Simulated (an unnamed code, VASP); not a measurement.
**Cross-check of VSeS between VASP and the unnamed code**

Aim: how closely do two programs agree when they are given the same cell, functional and k mesh? Of the first pair: The structure shown is the start of the unnamed-code relaxation below; VASP solves that cell, so the two are compared at the walk's first step.

Program: the unnamed code. Level of theory: plane waves, with VASP 6.6.1 beside it; revPBE. Results are calculated unless marked as measured.

**1. The structure**

The cell holds 3 atoms: 1 Se, 1 V and 1 S. Its edges and angles: a = 3.240 Å, b = 3.240 Å, c = 29.723 Å, α = 90.0°, β = 90.0°, γ = 120.0°. As first built, before any earlier steps moved the atoms or strained the cell (in the runner's words): the Se of the upper face replaced by S in a single layer of VSe2. Vacuum lies along c. The height across the vacuum is the one that the program set for its solve, not the one typed.

**2. The unnamed code: relaxation, revPBE**

The unnamed code runs on its default PAW (the set named soft_2) files.

The two programs are compared at the cell with which this relaxation starts, whose forces are those of its first step.

The input, input.yaml:

```yaml
crystal:
  lattice:
    - [3.2397519065, -2.9e-09, 0.0]
    - [-1.6198759508, 2.8057074545, 0.0]
    - [0.0, 0.0, 19.067]
  atoms:
    - { symbol: Se, position: [0.6666666667, 0.3333333333, 0.42233584] }
    - { symbol: V, position: [0.3333333333, 0.6666666667, 0.5], spin: 2.0 }
    - { symbol: S, position: [0.0, 0.0, 0.57766416] }
  periodic: [true, true, false]
magnetization:
  spin_polarized: true
kpoints:
  mp_grid: { grid: [8, 8, 1] }
scf:
  occupations: { method: fermi_dirac, width: 0.05 }
hamiltonian:
  xc: revpbe
output:
  forces: true
  stress: true
  write_density: true
  write_potential: true
  elf: true
  volumetric_format: npy
relax:
  f_tol: 0.02
  max_steps: 50
  cell: {}
```

The run is started by

```sh
$ dft run input.yaml --threads 1 --pin off --max-ram 4096MiB --backend cpu --events-out ev --progress --plain --runs-dir out
```

Numbers of over 12 decimals in the logs are rounded to 6 here.

What it wrote:

```text
Warning: crystal.periodic: the lattice vector that does not repeat stood 0.000° off the slab's normal, 19.067 Å along it as the deck builds it. The run solves the slab on a vector along the normal, 29.723 Å long, with every atom where it was (on the deck's vector they left 16.11 Å outside them, and the widest stretch free of ions among them is 1.48 Å). A fractional position that the run reports is one of the run's ce [...]
crystal.periodic: the lattice vector that does not repeat stood 0.000° off the slab's normal, 19.067 Å along it as the deck builds it. The run solves the slab on a vector along the normal, 29.723 Å long, with every atom where it was (on the deck's vector they left 16.11 Å outside them, and the widest stretch free of ions among them is 1.48 Å). A fractional position that the run reports is one of the run's cell, which [...]
Engine: dft, aarch64-unknown-linux-gnu
Pseudopotentials: kind: paw
Pseudopotential: Se, paw, valence charge 16, recommended cutoff 420 eV (normal), Se.paw
Pseudopotential: V, paw, valence charge 13, recommended cutoff 420 eV (normal), V.paw
Pseudopotential: S, paw, valence charge 6, recommended cutoff 420 eV (normal), S.paw
Functional definition: revPBE
  parameter kappa = 1.245
  parameter beta = 0.066725
  exchange = pbe_x(kappa = kappa, mu = beta*pi^2/3)
  correlation = pbe_c(beta = beta)
Crystal: 3 atoms, lattice volume = 270.179 Å³
Basis set: ecut = 420 eV, 5391 PW (Γ), exchange–correlation on 48×48×400 points (8 copies of the dense FFT grid, shifted against one another)
Bands: 23, of which v1, the nominal top of the filled ones, is band 18 counted from 1 (17 counted from 0)
Symmetry: 6 space group operations
Space group: P3m1 (ITA 156), of the structure as read, at distance tolerance 6.5e-5 Å
Magnetic group: BNS 156.49 (UNI 1279), of the structure as read, at distance tolerance 6.5e-5 Å
k-points: 10 of 64 (time reversal used)
Non-local potential: Se, projectors of the file, l = 0: 2, l = 1: 2, l = 2: 3, l = 3: 1
Non-local potential: V, projectors of the file, l = 0: 3, l = 1: 2, l = 2: 3, l = 3: 1
Non-local potential: S, projectors of the file, l = 0: 2, l = 1: 2, l = 2: 2
PAW form: soft (Blöchl's): semilocal exchange-correlation on the pseudo side does not see the compensation charge
PAW frozen core: Se, regenerated for the run's functional, and the local potential with it (the file was generated under x = pbe(κ = 0.804, μ = 0.219515), c = pbe(β = 0.066725))
PAW frozen core: V, regenerated for the run's functional, and the local potential with it (the file was generated under x = pbe(κ = 0.804, μ = 0.219515), c = pbe(β = 0.066725))
PAW frozen core: S, regenerated for the run's functional, and the local potential with it (the file was generated under x = pbe(κ = 0.804, μ = 0.219515), c = pbe(β = 0.066725))
[...]
SCF iter   3: F=—  HF=-9295.883842 eV  |F-HF|=—  |Δ(HF+E_count)|=   4.97e-4  Δρ=3.41e-5 (↑3.41e-5 ↓3.39e-5)  dr2=7.27e-7  dr2_m=2.99e-9  M=0.742 μB ∫|m|=1.022 μB  β_m=0.70  ethr=1.22e-8  ⟨swp⟩=2.2  Hψ=593  notcnv=0
SCF iter   4: F=—  HF=-9295.885110 eV  |F-HF|=—  |Δ(HF+E_count)|=   1.27e-3  Δρ=7.31e-6 (↑7.31e-6 ↓7.24e-6)  dr2=1.16e-7  dr2_m=4.66e-10  M=0.742 μB ∫|m|=1.022 μB  β_m=0.76  ethr=2.08e-9  ⟨swp⟩=3.9  Hψ=907  notcnv=0
SCF iter   5: F=—  HF=-9295.885235 eV  |F-HF|=—  |Δ(HF+E_count)|=   1.24e-4  Δρ=9.74e-7 (↑9.74e-7 ↓8.86e-7)  dr2=2.89e-8  dr2_m=1.67e-10  M=0.742 μB ∫|m|=1.022 μB  β_m=0.72  ethr=3.33e-10  ⟨swp⟩=3.9  Hψ=1023  notcnv=0
SCF iter   6: F=—  HF=-9295.885238 eV  |F-HF|=—  |Δ(HF+E_count)|=   3.11e-6  Δρ=3.32e-7 (↑3.32e-7 ↓2.40e-7)  dr2=3.46e-9  dr2_m=6.69e-11  M=0.742 μB ∫|m|=1.022 μB  β_m=0.67  ethr=8.26e-11  ⟨swp⟩=2.5  Hψ=649  notcnv=0
SCF iter   7: F=—  HF=-9295.885238 eV  |F-HF|=—  |Δ(HF+E_count)|=   3.18e-7  Δρ=1.14e-7 (↑1.06e-7 ↓1.14e-7)  dr2=1.74e-10  dr2_m=1.58e-11  M=0.742 μB ∫|m|=1.022 μB  β_m=0.73  ethr=9.89e-12  ⟨swp⟩=3.1  Hψ=754  notcnv=0
SCF iter   8: F=—  HF=-9295.885155 eV  |F-HF|=—  |Δ(HF+E_count)|=   8.30e-5  Δρ=2.88e-7 (↑2.81e-7 ↓2.88e-7)  dr2=8.93e-9  dr2_m=1.55e-11  M=0.742 μB ∫|m|=1.022 μB  β_m=0.73  ethr=1.00e-12  ⟨swp⟩=6.2  Hψ=1487  notcnv=0
SCF iter   9: F=—  HF=-9295.885155 eV  |F-HF|=—  |Δ(HF+E_count)|=   1.54e-9  Δρ=2.66e-7 (↑2.60e-7 ↓2.66e-7)  dr2=7.48e-9  dr2_m=1.35e-11  M=0.742 μB ∫|m|=1.022 μB  β_m=0.73  ethr=1.00e-12  ⟨swp⟩=2.1  Hψ=565  notcnv=0
SCF iter  10: F=—  HF=-9295.885155 eV  |F-HF|=—  |Δ(HF+E_count)|=   2.55e-9  Δρ=1.72e-7 (↑1.59e-7 ↓1.72e-7)  dr2=2.20e-9  dr2_m=4.44e-12  M=0.742 μB ∫|m|=1.022 μB  β_m=0.67  ethr=1.00e-12  ⟨swp⟩=3.0  Hψ=751  notcnv=0
SCF iter  11: F=—  HF=-9295.885155 eV  |F-HF|=—  |Δ(HF+E_count)|=   1.60e-7  Δρ=1.88e-7 (↑1.85e-7 ↓1.88e-7)  dr2=1.66e-9  dr2_m=1.44e-12  M=0.742 μB ∫|m|=1.022 μB  β_m=0.74  ethr=1.00e-12  ⟨swp⟩=3.9  Hψ=864  notcnv=0
SCF iter  12: F=—  HF=-9295.885155 eV  |F-HF|=—  |Δ(HF+E_count)|=   1.36e-7  Δρ=8.09e-8 (↑8.09e-8 ↓7.93e-8)  dr2=6.05e-10  dr2_m=4.85e-13  M=0.742 μB ∫|m|=1.022 μB  β_m=0.69  ethr=1.00e-12  ⟨swp⟩=2.8  Hψ=630  notcnv=0
SCF iter  13: F=—  HF=-9295.885155 eV  |F-HF|=—  |Δ(HF+E_count)|=   1.93e-8  Δρ=1.11e-8 (↑1.11e-8 ↓1.03e-8)  dr2=8.72e-12  dr2_m=1.77e-14  M=0.742 μB ∫|m|=1.022 μB  β_m=0.64  ethr=1.00e-12  ⟨swp⟩=2.8  Hψ=693  notcnv=0
SCF iter  14: F=-9295.885155 eV  HF=-9295.885155 eV  |F-HF|=1.71e-9  |Δ(HF+E_count)|=   4.01e-9  Δρ=7.06e-9 (↑7.06e-9 ↓6.73e-9)  dr2=1.93e-12  dr2_m=2.89e-15  M=0.742 μB ∫|m|=1.022 μB  ethr=1.00e-12  ⟨swp⟩=8.1  Hψ=2611  notcnv=0
SCF 6 converged in 14 iterations: F = -9295.885155 eV  dr2 = 1.93e-12
relax step   6: F+E_penalty+E_count = -9295.88515500 eV  Δ(F+E_penalty+E_count) = -4.618e-4 eV  max|allowed force component| = 5.219e-3 eV/Å  Δτ_max = 0.0000 Å  P = +0.017 N/m  Ω = 281.777 Å³  fix = [c, alpha, beta]  reactions: c +0.000 N/m  stress off target by 1.69e-2 N/m on what of the cell is left free  SCF on the basis re-selected at this cell (its energy is not comparable with the rows above)  (14 SCF iters)
basis re-selected at this cell: Δ(F+E_penalty+E_count) = -4.618e-4 eV, ΔP = +0.001 N/m vs the last step (what re-selecting the basis moved, of the pressure what is left beyond the Pulay correction that the steps carried, after the strain that the cell walked since its last selection, with what the two solves' SCF thresholds leave and, on support functions, any second-order correction that the steps lacked; it is no m [...]
WARN: The output density's exchange-correlation potential varies sharply where the density is thin. Do not read a vacuum level from v_tot or v_xc, or from such a field of the output density. On a cell that repeats whose density bears no net charge and no dipole along the vacuum's axis use v_es (v_loc + v_h of the components); under efield.dipole_correction with no amplitude use v_es + v_field, which holds any externa [...]
SCF converged after 14 iterations
Magnetization: 0.7424 μB (17.8712 up, 17.1288 down)
Absolute magnetization: 1.0183 μB (∫|ρ↑−ρ↓|, with the PAW one-centre terms)
Spin contamination: 0.0348 ħ² per cell (⟨S²⟩ above its minimum at these occupations)
Per-site moments (μB) at R_I (Å): [(-0.066617, 1.039056), (0.703452, 0.974221), (-0.023097, 0.974221)]
Free energy (F): -9295.885155 eV
Harris-Foulkes:  -9295.885155 eV  (|F-HF|=1.71e-9)
Internal energy: -9295.876499 eV  (E = F + TS)
E sigma→0 (E₀):  -9295.880827 eV
Entropy (-TS):   -0.008656 eV (-2.885 meV/atom)
Fermi energy:    -5.111688 eV
--- Per-component energies (eV) ---
  E_band       = -1108.565480
  E_kinetic    = 559.403014
  E_local      = -73879.501601  (includes V_loc(G=0)·N_el)
  E_nonlocal   = -615.708565
  E_hartree    = 36579.111262
  E_xc         = -331.780023
  E_vxc        = -350.237277  (∫ρ·V_xc dr)
  E_paw        = -3632.990155  (= ΣΔE_a)
  E_vpaw       = 19.256697  (= ΣTr[D̂ρ^β])
  E_aug_tail   = -0.000303  (compensation charges beyond the density's cutoff)
  E_ewald      = 32025.852150
  E_core_change = -0.262277  (= ΣΔE_core)
  E_smearing   = -0.008656  (= −TS)
  E_closure    = -0.000000  (closes the sum)
  Σ components = -9295.885155   (vs F -9295.885155, Δ=0.00e0)
--- Forces (eV/Å), atoms counted from 1 ---
  atom   1  Se     0.00000000    -0.00000000     0.00321739
  atom   2  V     -0.00000000    -0.00000000    -0.00521901
  atom   3  S      0.00000000    -0.00000000     0.00200088
  max |Σ_I F_I| component: 7.52e-7 eV/Å
--- 2D stress c σ (N/m, compression-positive) ---
        0.016923      -0.000000      -0.000000
       -0.000000       0.016923      -0.000000
       -0.000000      -0.000000       0.000000
  P = ½ c Tr σ = 0.0169 N/m
--- Band table (eV; the first three rows and the last of 20) ---
  k-point 0 ↑: bands = [... 14 lower, -7.2466, -5.6949, -5.6949, -5.2358, -4.5290, -4.5290, -2.0162, -2.0162, ... 1 higher]
  k-point 1 ↑: bands = [... 14 lower, -6.8629, -6.4594, -6.0295, -5.4709, -4.5060, -4.3408, -2.7496, -2.1886, ... 1 higher]
  k-point 2 ↑: bands = [... 14 lower, -7.8659, -6.7764, -6.3872, -5.7616, -4.4994, -4.3593, -3.0467, -2.3437, ... 1 higher]
  k-point 9 ↓: bands = [... 14 lower, -8.3778, -7.9027, -7.7620, -4.2859, -3.8455, -3.7863, -2.7559, -2.1317, ... 1 higher]
  the weakly bound empty levels are not read free of the cell's end (no_gap_told)
--- Relaxed structure (5 steps of the walk, 5 accepted, 1 SCFs on fresh bases) ---
  F+E_penalty+E_count = -9295.88515500 eV   max|allowed force component| = 5.219e-3 eV/Å   (the final SCF, on the basis selected at the relaxed cell)
  cell:  # Å, volume = 281.7773 Å³
    - [3.308562, -2.9253482613814468e-9, 0]
    - [-1.654281, 2.865299, 0]
    - [0, 0, 29.723290]
  atoms:
    - { symbol: Se, position: [0.666667, 0.333333, 0.268338] }
    - { symbol: V, position: [0.333333, 0.666667, 0.323580] }
    - { symbol: S, position: [-1.73031471426581e-19, 0, 0.370307] }
```

Elapsed: 96 s, on 1 thread of Arm Neoverse V1, shared host; peak memory 0.54 GiB.

(Continued in part 2 of 2.)

[Lines on the potential files, build, host, timing and source positions are cut from VASP's logs without a mark.]

[Logs are printed without paths, hosts, clocks, repeated set-up lines and the standing remarks that a program may print on its own settings, such as how far it seeks lower states.]

[Hosts, paths, dates, database ids (printed as entryN), source tags and the programs' standing remarks are cut or masked in the printed files.]

[VASP runs that did not converge can be left out without a line of their own.]
